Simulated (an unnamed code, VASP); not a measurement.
**Cross-check of Ca8C15 (V_C) between VASP and the unnamed code**

Aim: how closely do two programs agree when they are given the same cell, functional and k mesh? The cell is taken from a series of runs on this material, whose earlier steps may have relaxed, scaled, displaced or heated it; both programs get it as it stands.

Calculated with the unnamed code; plane waves, with VASP 6.6.1 beside it; PBE0 form with 24.4 % exact exchange.

In doubt: a hybrid run on one k-point, which bears on gaps, levels and energies.

## Step 1: The starting structure

The cell holds 23 atoms: 8 Ca and 15 C. Cell: a = 8.357 Å, b = 8.325 Å, c = 7.694 Å, α = 62.7°, β = 86.9°, γ = 54.9°. It derives from CaC2 (CaC2 (C2/c)). Nearest the centre at fractional (0.542, 0.397, 0.318): C16 at 2.20 Å, Ca2 at 2.65 Å, Ca4 at 2.67 Å, Ca7 at 2.74 Å, Ca1 at 2.91 Å, C18 at 3.10 Å, C19 at 3.19 Å, Ca8 at 3.23 Å.

Structure file:

```xyz
23
Lattice="-2.0969 4.0841 6.9826 4.4227 0.0000 7.0534 6.5196 4.0841 0.0709" Properties=species:S:1:pos:R:3 pbc="T T T"
Ca    1.6365    1.2333    5.1426
Ca    4.9053    3.6366    5.1572
Ca    2.7483    3.4229   12.3552
Ca    5.8540    5.5095   12.4210
Ca    2.6536    2.7894    1.7770
Ca    5.9918    4.6676    1.8571
Ca    3.9135    4.6545    8.7736
Ca    6.9638    6.8708    8.8897
C     3.8679    1.6135    3.8560
C     7.1293    3.3809    4.0277
C     4.9879    3.5777   10.9912
C     8.1050    5.5445   11.1070
C     5.4688    1.4680    7.1479
C     9.0790    3.4919    6.7365
C     5.9891    5.5834    6.5658
C     4.5056    2.3926    7.1695
C     6.1265    4.8010    7.5484
C    -0.1355    4.6087    7.2547
C     2.8513    6.5956    7.4032
C     0.4782    2.5317    3.2389
C     8.1741    4.8170   10.0807
C     1.6388    4.6180   10.2019
C     4.7691    6.6262   10.1100
```

## Step 2: unnamed code: single point, PBE0 form with 24.4 % exact exchange

The unnamed code runs on its default PAW (the set named soft_2) files.

A single point takes one fixed geometry, so differences don't come from the geometry; what else differs is listed under the comparison.

Contents of input.yaml:

```yaml
crystal:
  checkpoint: "../q0.relax_smeared.run"
  host: checkpoint
basis:
  ecutwfc: 420
  xc_grid: 2
hamiltonian:
  xc: { preset: pbe0, exx: 0.244 }
kpoints:
  mp_grid: { grid: [1, 1, 1] }
scf:
  occupations: { method: fermi_dirac, width: 0.01 }
  max_iter: 100
output:
  forces: true
  charged_corrections:
    epsilon: [[3.83, 0.0, 0.14], [0.0, 4.3, 0.0], [0.14, 0.0, 4.2]]
    static_epsilon: [[9.28, 0.0, -0.37], [0.0, 8.72, 0.0], [-0.37, 0.0, 9.73]]
    defect_position: [0.542315, 0.396922, 0.317993]
  eigenvalues: true
  eigenstates: { localisation: true }
  populations: true
checkpoint:
  read: "../q0.relax_smeared.run"
  write: "../q0.hyb.run"
  compress: false
  write_wavefunctions: false
  write_every: 100000
```

Launch:

```console
$ dft run input.yaml --threads 4 --pin off --max-ram 9420MiB --backend cpu --events-out ev --progress --plain --runs-dir out
```

Numbers of over 12 decimals in the logs are rounded to 6 here.

Log:

```text
Warning: checkpoint.read: hamiltonian.xc differs: saved pbesol, current {"exchange":"pbe","correlation":"pbe","exx":{"coeff":0.244,"omega":null}}; the SCF iterates under this deck's functional from the saved state
crystal.checkpoint: the structure is that of <dir>, a `relax` run, at its step 22: its result, under pbesol at a charge of 0 e; 23 atoms read, 0 with a starting moment; this deck's functional is {"exchange":"pbe","correlation":"pbe","exx":{"coeff":0.244,"omega":null}}; crystal.structure_sha256 for this input is
Engine: dft, aarch64-unknown-linux-gnu
Pseudopotentials: kind: paw
Pseudopotential: Ca, paw, valence charge 10, recommended cutoff 420 eV (normal), Ca.paw
Pseudopotential: C, paw, valence charge 4, recommended cutoff 420 eV (normal), C.paw
Functional definition: unnamed
  parameter a_1 = 0.244
  exchange = (1 - a_1)*pbe_x + a_1*exact_x
  correlation = pbe_c
Crystal: 23 atoms, lattice volume = 373.064 Å³
Basis set: ecut = 420 eV, 7267 PW (Γ), exchange–correlation on 120×120×108 points (8 copies of the dense FFT grid, shifted against one another)
Bands: 93, of which v1, the nominal top of the filled ones, is band 70 counted from 1 (69 counted from 0)
Symmetry: 1 space group operations
Space group: P1 (ITA 1), of the structure as read, at distance tolerance 7.2e-5 Å
k-points: 1
Non-local potential: Ca, projectors of the file, l = 0: 3, l = 1: 2, l = 2: 2
Non-local potential: C, projectors of the file, l = 0: 2, l = 1: 2, l = 2: 1
PAW form: soft (Blöchl's): semilocal exchange-correlation on the pseudo side does not see the compensation charge
PAW frozen core: Ca, regenerated for the run's functional, and the local potential with it (the file was generated under x = pbe(κ = 0.804, μ = 0.219515), c = pbe(β = 0.066725))
PAW frozen core: C, regenerated for the run's functional, and the local potential with it (the file was generated under x = pbe(κ = 0.804, μ = 0.219515), c = pbe(β = 0.066725))
PAW one-centre angular grid: Ca, 110 points (default); XC on 64 Gauss nodes
PAW one-centre angular grid: C, 110 points (default); XC on 64 Gauss nodes
Initial density: read from a saved state, or passed on in memory by an earlier SCF of this step, an earlier step, the calling program or the single point that the run made first
Initial wavefunctions: pseudopotential atomic-orbital guess
Functional: x = pbe(κ = 0.804, μ = 0.219515), c = pbe(β = 0.066725), warm-up for x = 0.756 pbe(κ = 0.804, μ = 0.219515) + 0.244 exact, c = pbe(β = 0.066725)
iter 1 solved again at ethr=2.13e-4 eV; its pass at ethr=1.00e-1 eV (dr2=2.99e-1 eV) is discarded
SCF iter   1: F=—  HF=-18297.852831 eV  |F-HF|=—  |Δ(HF+E_count)|=         —  Δρ=5.89e-3  dr2=1.87e-1  ethr=2.13e-4  ⟨swp⟩=20.0  Hψ=907  notcnv=1  reapply=1
preconditioner: auto → none  [insulator: Δε(μ)=1.360 eV  Ē_g=15.050 eV  σ=0.010 eV  W_gap=1.00  n_scr=70 (ndim 8)  ℏωp=21.4 eV  f_vac=0.031  D(μ)=0.00/eV (n_scr^D=0)]
SCF iter   2: F=—  HF=-18297.811095 eV  |F-HF|=—  |Δ(HF+E_count)|=   4.17e-2  Δρ=2.73e-3  dr2=5.67e-2  ethr=1.33e-4  ⟨swp⟩=8.0  Hψ=296  notcnv=0  defer=1
SCF iter   3: F=—  HF=-18297.803070 eV  |F-HF|=—  |Δ(HF+E_count)|=   8.02e-3  Δρ=1.52e-3  dr2=2.14e-2  ethr=4.05e-5  ⟨swp⟩=8.0  Hψ=279  notcnv=0
iter 4 solved again at ethr=1.02e-6 eV; its pass at ethr=1.53e-5 eV (dr2=1.43e-3 eV) is discarded
SCF iter   4: F=—  HF=-18297.799500 eV  |F-HF|=—  |Δ(HF+E_count)|=   3.57e-3  Δρ=5.20e-4  dr2=1.42e-3  ethr=1.02e-6  ⟨swp⟩=7.0  Hψ=439  notcnv=0  defer=2
SCF iter   5: F=—  HF=-18297.799409 eV  |F-HF|=—  |Δ(HF+E_count)|=   9.05e-5  Δρ=2.99e-4  dr2=5.92e-4  ethr=1.01e-6  ⟨swp⟩=6.0  Hψ=247  notcnv=0
SCF iter   6: F=-18297.799325 eV  HF=-18297.799323 eV  |F-HF|=2.27e-6  |Δ(HF+E_count)|=   8.62e-5  Δρ=1.23e-4  dr2=2.71e-5  ethr=4.23e-7  ⟨swp⟩=4.0  Hψ=173  notcnv=0
SCF 1 stopped early in 6 iterations: F = -18297.799325 eV  dr2 = 2.71e-5
  greatest PAW one-centre occupation: 0.995 electrons in one spin orbital (limit 2), on the Ca atom at site 1 (counted from 0), in its partial waves of l = 0
Initial density: handed on by an earlier stage of this run
Initial wavefunctions: those handed on with the density
Functional: x = 0.756 pbe(κ = 0.804, μ = 0.219515) + 0.244 exact, c = pbe(β = 0.066725)
Exchange kernel: α = 0.2440, full range, Wigner–Seitz truncation, v(0) = 1795.2428 eV·Å³, q-mesh 1×1×1, nearest image of the exchange supercell L = 7.69 Å, pair-density grid 36×36×32, without the augmentation charges, whose exchange is taken in its separable form (sized by the pseudopotential files, 45×48×45 at the most)
Frozen-core exchange: fock
SCF iter   1: F=—  HF=-18306.676966 eV  |F-HF|=—  |Δ(HF+E_count)|=         —  Δρ=5.11e-3  dr2=8.10e-2  ethr=1.93e-7  ⟨swp⟩=13.0  Hψ=663  notcnv=0
preconditioner: auto → none  [insulator: Δε(μ)=2.886 eV  Ē_g=11.520 eV  σ=0.010 eV  W_gap=1.00  n_scr=70 (ndim 8)  ℏωp=16.8 eV  f_vac=0.033  D(μ)=0.00/eV (n_scr^D=0)]
SCF iter   2: F=—  HF=-18306.645681 eV  |F-HF|=—  |Δ(HF+E_count)|=   3.13e-2  Δρ=2.42e-3  dr2=2.06e-2  ethr=1.93e-7  ⟨swp⟩=8.0  Hψ=446  notcnv=0
[...]
SCF iter   6: F=—  HF=-18306.708174 eV  |F-HF|=—  |Δ(HF+E_count)|=   3.15e-3  Δρ=4.17e-4  dr2=1.36e-3  ethr=1.61e-7  ⟨swp⟩=5.0  Hψ=323  notcnv=0
SCF iter   7: F=—  HF=-18306.707842 eV  |F-HF|=—  |Δ(HF+E_count)|=   3.32e-4  Δρ=1.16e-4  dr2=1.25e-4  ethr=1.61e-7  ⟨swp⟩=5.0  Hψ=195  notcnv=0
SCF iter   8: F=—  HF=-18306.707988 eV  |F-HF|=—  |Δ(HF+E_count)|=   1.46e-4  Δρ=1.08e-4  dr2=7.49e-5  ethr=6.23e-8  ⟨swp⟩=6.0  Hψ=253  notcnv=0
SCF iter   9: F=-18306.707966 eV  HF=-18306.707969 eV  |F-HF|=3.16e-6  |Δ(HF+E_count)|=   1.84e-5  Δρ=2.94e-5  dr2=1.31e-5  ethr=4.68e-8  ⟨swp⟩=3.0  Hψ=174  notcnv=0
SCF 2 stopped early in 9 iterations: F = -18306.707966 eV  dr2 = 1.31e-5
  Residual-converged pass: ⟨swp⟩=4.0  Hψ=259  notcnv=0  max |occ|·‖R‖ = 4.5e-6 eV (tolerance 6.7e-6 eV)  dr2=1.28e-5  dr2_onsite=7.39e-8  max |Δocc| = 0.0e0
  greatest PAW one-centre occupation: 0.996 electrons in one spin orbital (limit 2), on the Ca atom at site 1 (counted from 0), in its partial waves of l = 0
hybrid outer 1: dexx = +8.224e-2 eV, tail = 4.19e-5 eV
Exchange kernel: α = 0.2440, full range, Wigner–Seitz truncation, v(0) = 1795.2428 eV·Å³, q-mesh 1×1×1, nearest image of the exchange supercell L = 7.69 Å, pair-density grid 36×36×32, without the augmentation charges, whose exchange is taken in its separable form (sized by the pseudopotential files, 45×48×45 at the most)
Frozen-core exchange: fock
SCF iter   1: F=—  HF=-18306.707927 eV  |F-HF|=—  |Δ(HF+E_count)|=         —  Δρ=3.44e-5  dr2=7.77e-6  ethr=1.50e-7  ⟨swp⟩=8.0  Hψ=276  notcnv=0
preconditioner: auto → none  [insulator: Δε(μ)=2.814 eV  Ē_g=11.474 eV  σ=0.010 eV  W_gap=1.00  n_scr=70 (ndim 8)  ℏωp=16.8 eV  f_vac=0.034  D(μ)=0.00/eV (n_scr^D=0)]
SCF iter   2: F=—  HF=-18306.707925 eV  |F-HF|=—  |Δ(HF+E_count)|=   1.47e-6  Δρ=1.20e-5  dr2=6.46e-7  ethr=4.57e-9  ⟨swp⟩=3.0  Hψ=190  notcnv=0
SCF iter   3: F=—  HF=-18306.707926 eV  |F-HF|=—  |Δ(HF+E_count)|=   9.67e-7  Δρ=9.76e-6  dr2=4.57e-7  ethr=2.98e-10  ⟨swp⟩=7.0  Hψ=263  notcnv=0
SCF iter   4: F=—  HF=-18306.707926 eV  |F-HF|=—  |Δ(HF+E_count)|=   1.02e-7  Δρ=2.29e-6  dr2=4.34e-8  ethr=2.95e-10  ⟨swp⟩=4.0  Hψ=189  notcnv=0
SCF iter   5: F=—  HF=-18306.707926 eV  |F-HF|=—  |Δ(HF+E_count)|=   7.22e-8  Δρ=2.01e-6  dr2=2.07e-8  ethr=1.42e-11  ⟨swp⟩=8.0  Hψ=275  notcnv=0
SCF iter   6: F=-18306.707926 eV  HF=-18306.707926 eV  |F-HF|=1.17e-9  |Δ(HF+E_count)|=   3.21e-9  Δρ=8.17e-7  dr2=2.35e-9  ethr=1.26e-11  ⟨swp⟩=7.0  Hψ=242  notcnv=0  defer=3
SCF 3 converged in 6 iterations: F = -18306.707926 eV  dr2 = 2.35e-9
  Residual-converged pass: ⟨swp⟩=3.0  Hψ=167  notcnv=0  max |occ|·‖R‖ = 1.4e-6 eV (tolerance 1.5e-6 eV)  dr2=2.38e-9  dr2_onsite=4.77e-11  max |Δocc| = 0.0e0
hybrid outer 2: dexx = +1.443e-6 eV, tail = 1.08e-8 eV, Δε = 1.33e-3 eV (about 2.43e-5 eV left of the loop's levels), ΔF = 5.97e-3 eV/Å (tail 4.32e-4)
WARN: the filled states extend beyond the cell (their overlap across the Brillouin zone is 0.340, against 0 in a metal and nearly 1 for localised states). With one k-point a hybrid's gap, moments and forces can then be wrong. Use a denser k-mesh, or a larger cell for a defect
hybrid SCF converged: 2 outer / 15 inner (+6 warm-up), last move |dexx| = 1.44e-6 eV, tail = 1.08e-8 eV
Stability not checked: this state was not tested for a lower state beside it, because the functional holds exact exchange (a hybrid, or Hartree-Fock), whose exchange loop this test does not read (fock_operator; see scf.lower_state_search)
Free energy (F): -18306.707926 eV
Frozen-core exchange: fock
Harris-Foulkes:  -18306.707926 eV  (|F-HF|=1.17e-9)
Internal energy: -18306.707926 eV  (E = F + TS)
E sigma→0 (E₀):  -18306.707926 eV
Fermi energy:    6.558128 eV
--- Per-component energies (eV) ---
  E_band       = -1489.620964
  E_kinetic    = 3529.346401
  E_local      = -7873.788014  (includes V_loc(G=0)·N_el)
  E_nonlocal   = 918.135180
  E_hartree    = 2543.498106
  E_xc         = -1409.413547
  E_vxc        = -1751.372908  (∫ρ·V_xc dr)
  E_exx        = -406.549609  (= α·E_x^exact, valence–valence)
  E_paw        = -8355.769022  (= ΣΔE_a)
  E_vpaw       = -585.838495  (= ΣTr[D̂ρ^β])
  E_aug_tail   = 0.000051  (compensation charges beyond the density's cutoff)
  E_ewald      = -7250.780652
  E_core_change = -1.386822  (= ΣΔE_core)
  E_smearing   = -0.000000  (= −TS)
  E_closure    = 0.000000  (closes the sum)
  Σ components = -18306.707926   (vs F -18306.707926, Δ=0.00e0)
--- Forces (eV/Å), atoms counted from 1 ---
  atom   1  Ca     0.06317558     0.06426679     0.09405130
  atom   2  Ca    -0.02835143    -0.08577618     0.07205899
  atom   3  Ca     0.04308531     0.03057945     0.05349384
  atom   4  Ca    -0.02970644    -0.09378629     0.05156892
  atom   5  Ca    -0.05600123    -0.02092774    -0.04957791
  atom   6  Ca     0.04661126     0.06138972    -0.04047766
  atom   7  Ca    -0.03658609    -0.05917043    -0.06196891
  atom   8  Ca     0.06121225     0.07253515    -0.07247898
  atom   9  C     -0.06430392    -0.82827919    -0.50677234
  atom  10  C     -0.20697232    -0.74336147    -0.86591410
  atom  11  C      0.04964883    -0.84537459    -0.55828892
  atom  12  C      0.02077680    -0.61197882    -0.92505329
  atom  13  C     -0.07408769     0.04771373     0.08757054
  atom  14  C      0.19846192    -0.78362949     0.59526902
  atom  15  C      0.07146453    -0.62749009     0.80178629
  atom  16  C      0.30869080    -0.41923051    -0.07680720
  atom  17  C     -0.01449047     0.66035112    -0.82140378
  atom  18  C     -0.35432765     0.38147292    -0.08426624
  atom  19  C     -0.19907924     0.76698504    -0.59164611
  atom  20  C     -0.01685383     0.82969769     0.61226229
  atom  21  C     -0.05244832     0.63569164     0.91906089
  atom  22  C      0.07796895     0.81916746     0.48963155
  atom  23  C      0.19206693     0.74925876     0.87792457
  max |Σ_I F_I| component: 1.05e-4 eV/Å
--- Band table (eV) ---
  k-point 0: bands = [... 66 lower, 3.0314, 3.1230, 5.0995, 5.1510, 7.9652, 8.4029, 8.5073, 9.0419, ... 19 higher]
--- Löwdin populations: 23 sites ---
  site symbol       q [e]
     0     Ca      8.3069
     1     Ca      8.3171
     2     Ca      8.2956
     3     Ca      8.3084
     4     Ca      8.2835
     5     Ca      8.2819
     6     Ca      8.3072
     7     Ca      8.3008
     8      C      4.7492
     9      C      4.8075
    10      C      4.7636
    11      C      4.7544
    12      C      4.2946
    13      C      4.7764
    14      C      4.7969
    15      C      5.0439
    16      C      4.7433
    17      C      5.1403
    18      C      4.7498
    19      C      4.7495
    20      C      4.7519
    21      C      4.7646
    22      C      4.7052
  spilling = 0.014339 (of n_electrons = 140.000000)
```

Run time: 10 s. Hardware: 4 threads of Arm Neoverse V1, shared host; peak memory 0.6 GiB.

Reading the cycles: dr2 is the Hartree energy of the density residual (eV), the measure of convergence; HF is the Harris–Foulkes estimate of the energy, which meets the free energy F at convergence.

(Part 1 of 2 ends here.)

[Lines on the potential files, build, host, timing and source positions are cut from VASP's logs without a mark.]

[Logs are printed without paths, hosts, clocks, repeated set-up lines and the standing remarks that a program may print on its own settings, such as how far it seeks lower states.]

[Hosts, paths, dates, database ids (printed as entryN), source tags and the programs' standing remarks are cut or masked in the printed files.]

[VASP runs that did not converge can be left out without a line of their own.]
